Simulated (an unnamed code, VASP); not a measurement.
# BeS in two plane-wave programs, part 2 of 2

Wanted: the spread between two codes on one cell, functional and k mesh. The cell is a member of a volume series, scaled by 0.985 from a relaxed one, so a pressure remains.

VASP 6.6.1 and the unnamed code.

So far. Step 6 (unnamed code: single point, LDA, volume scaled by 1.015): The run ends at a pressure of -1.50 GPa.

## Step 9: What the set-up changes

Further runs change the set-up of one program: the unnamed code's method, potentials or start, or VASP's data sets, cutoff or form of LDA. The table gives the unnamed code less VASP for each quantity, since a change that brings one quantity closer may part another.

| run | pressure (GPa) | gap on the k mesh (eV) |
| --- | --- | --- |
| as above | -0.023 | -0.0065 |
| unnamed code's all-electron LAPW method | -0.054 | -0.0056 |

The further unnamed-code run took 4.6 s on 2 threads of Arm Neoverse N1, shared host.

## Step 10: VASP: single point, LDA, volume scaled by 0.97

A single point gives forces, pressure and levels at one fixed geometry, so differences don't come from the geometry; what else differs is listed under the comparison. The cell compared in this pair holds 26.76 Å³, against 28.00 Å³ for the pair before.

The input asks for a relaxation, which ended at its first step since no free force or stress exceeded the threshold; so it serves as a single point.

The input, INCAR:

```
SYSTEM = BeS
PREC = Accurate
ENCUT = 500
EDIFF = 1E-07
NELM = 100
ISMEAR = 0
SIGMA = 0.03
LREAL = .FALSE.
ALGO = Normal
GGA = CA
NBANDS = 10
LORBIT = 11
LWAVE = .FALSE.
LCHARG = .FALSE.
KPAR = 4
IBRION = 2
NSW = 50
ISIF = 4
EDIFFG = -0.002
```

The input, POSCAR:

```
BeS
1.0
    0.0000000000      2.3740983674      2.3740983674
    2.3740983674      0.0000000000      2.3740983674
    2.3740983674      2.3740983674      0.0000000000
S Be
1 1
Direct
    0.2500000000      0.2500000000      0.2500000000
    0.0000000000      0.0000000000      0.0000000000
```

The input, KPOINTS:

```
Automatic mesh
0
Gamma
8 8 8
0 0 0
```

Potentials, in the order of the species: S and Be (LDA family, release 64).

Run with:

```console
> mpirun -np 4 vasp_std
```

Numbers of over 12 decimals in the logs are rounded to 6 here.

The program printed:

```text
[... set-up lines as in an earlier step ...]
 entering main loop
       N       E                     dE             d eps       ncg     rms          rms(c)
DAV:   1     0.184430816678E+02    0.18443E+02   -0.39366E+03   580   0.669E+02
DAV:   2    -0.104103696759E+02   -0.28853E+02   -0.27787E+02   810   0.115E+02
DAV:   3    -0.114145293305E+02   -0.10042E+01   -0.10020E+01   752   0.226E+01
DAV:   4    -0.114192151786E+02   -0.46858E-02   -0.46852E-02   710   0.166E+00
[...]
DAV:  10    -0.111334908936E+02    0.25311E-05   -0.17930E-05   678   0.226E-02    0.124E-02
DAV:  11    -0.111334922425E+02   -0.13489E-05   -0.14513E-06   640   0.882E-03    0.860E-03
DAV:  12    -0.111334922235E+02    0.18993E-07   -0.50019E-08   442   0.140E-03
   1 F= -.11133492E+02 E0= -.11133492E+02  d E =-.111335E+02
[...]
reached required accuracy - stopping structural energy minimisation
```

From OUTCAR (step 10):

```text
  Total        0.5508698      0.5508698      0.5508698      0.0000000     -0.0000000      0.0000000
  in kB       32.9786933     32.9786933     32.9786933      0.0000000     -0.0000000      0.0000000
  external PRESSURE =      32.9786933 kB  Pullay stress =       0.0000000 kB

 POSITION                                       TOTAL-FORCE (eV/Angst)
 -----------------------------------------------------------------------------------
      1.18705      1.18705      1.18705         0.000000      0.000000      0.000000
      0.00000      0.00000      0.00000        -0.000000      0.000000     -0.000000
 -----------------------------------------------------------------------------------
    total drift:                                0.000000      0.000000      0.000000

  FREE ENERGIE OF THE ION-ELECTRON SYSTEM (eV)
  ---------------------------------------------------
  free  energy   TOTEN  =       -11.1334922235 eV

  energy  without entropy=      -11.1334922235  energy(sigma->0) =      -11.13349222

[... 2 parts as in an earlier step ...]

[... 2 further parts left out ...]
[key lines of the parts left out:]
E-fermi :   4.9013
```

## Step 11: unnamed code: single point, LDA, volume scaled by 0.97

The same cell, functional (in two slightly different forms), mesh and smearing now go to the unnamed code, which takes its cutoff from its data sets.

The cell is a member of a volume series, scaled by 0.97 from a relaxed one, so a pressure remains.

The input, input.yaml:

```yaml
crystal:
  lattice:
    - [0.0, 2.37409837, 2.37409837]
    - [2.37409837, 0.0, 2.37409837]
    - [2.37409837, 2.37409837, 0.0]
  atoms:
    - { symbol: S, position: [0.25, 0.25, 0.25] }
    - { symbol: Be, position: [0.0, 0.0, 0.0] }
hamiltonian:
  xc: lda
  pseudopotentials: { kind: paw }
kpoints:
  mp_grid: { grid: [8, 8, 8] }
scf:
  occupations: { method: gaussian, width: 0.03 }
  n_extra_bands: 4
output:
  forces: true
  stress: true
  eigenvalues: true
  write_density: true
  write_potential: true
  elf: true
  volumetric_format: npy
```

Run with:

```console
> dft run input.yaml --threads 2 --pin off --max-ram 4608MiB --backend cpu --events-out ev --progress --plain --runs-dir out
```

The program printed:

```text
[...]
Crystal: 2 atoms, lattice volume = 26.762 Å³
Basis set: ecut = 420 eV, 531 PW (Γ)
Bands: 8, of which v1, the nominal top of the filled ones, is band 4 counted from 1 (3 counted from 0)
Symmetry: 24 space group operations
[...]
k-points: 29 of 512 (time reversal used)
[...]
Free energy (F): -960.010687 eV
[...]
Internal energy: -960.010687 eV  (E = F + TS)
E sigma→0 (E₀):  -960.010687 eV
Fermi energy:    7.296912 eV
[...]
--- Stress (GPa, compression-positive) ---
        3.274185       0.000000      -0.000000
        0.000000       3.274185       0.000000
        0.000000       0.000000       3.274185
  P = ⅓ Tr σ = 3.2742 GPa (32.742 kbar)
--- Band table (eV; the first three rows and the last of 29) ---
[...]
[key lines of the parts left out:]
SCF converged after 6 iterations
```

Elapsed: 1.3 s, on 2 threads of Arm Neoverse N1, shared host; peak memory 0.26 GiB.

The run ends at a pressure of 3.27 GPa.

## Step 12: Comparison

Compared:

| quantity | unnamed code | VASP | difference |
| --- | --- | --- | --- |
| pressure (GPa) | 3.27 | 3.30 | -0.02 |
| gap on the k mesh (eV) | 2.753 | 2.760 | -0.007 |

A gap on the mesh is an upper bound, since the band edges may lie between its points. The unnamed code's pressure holds a Pulay correction of 0.02 GPa; VASP's holds none.

## Step 13: Outcome

| Property | Result |
| --- | --- |
| difference in gap on the k mesh (single point, LDA, volume scaled by 0.985) | -0.0067 eV |
| difference in gap on the k mesh (single point, LDA, volume scaled by 1.015) | -0.0065 eV |
| difference in gap on the k mesh (single point, LDA, volume scaled by 0.97) | -0.0067 eV |

**Reading.** The difference in gap on the k mesh is -0.0067 eV (single point, LDA, volume scaled by 0.985), within the 0.08 eV picked in this series as the mark of a large difference. Single point, LDA, volume scaled by 0.985, the unnamed code's all-electron LAPW method: the difference in pressure goes from -0.024 to -0.060 GPa. Single point, LDA, volume scaled by 1.015, the unnamed code's all-electron LAPW method: the difference in pressure goes from -0.023 to -0.054 GPa. 2 further runs of this series are not shown here. How closely two codes agree says nothing of how well the functional describes the real material.

[Lines on the potential files, build, host, timing and source positions are cut from VASP's logs without a mark.]

[Logs are printed without paths, hosts, clocks, repeated set-up lines and the standing remarks that a program may print on its own settings, such as how far it seeks lower states.]

[Hosts, paths, dates, database ids (printed as entryN), source tags and the programs' standing remarks are cut or masked in the printed files.]
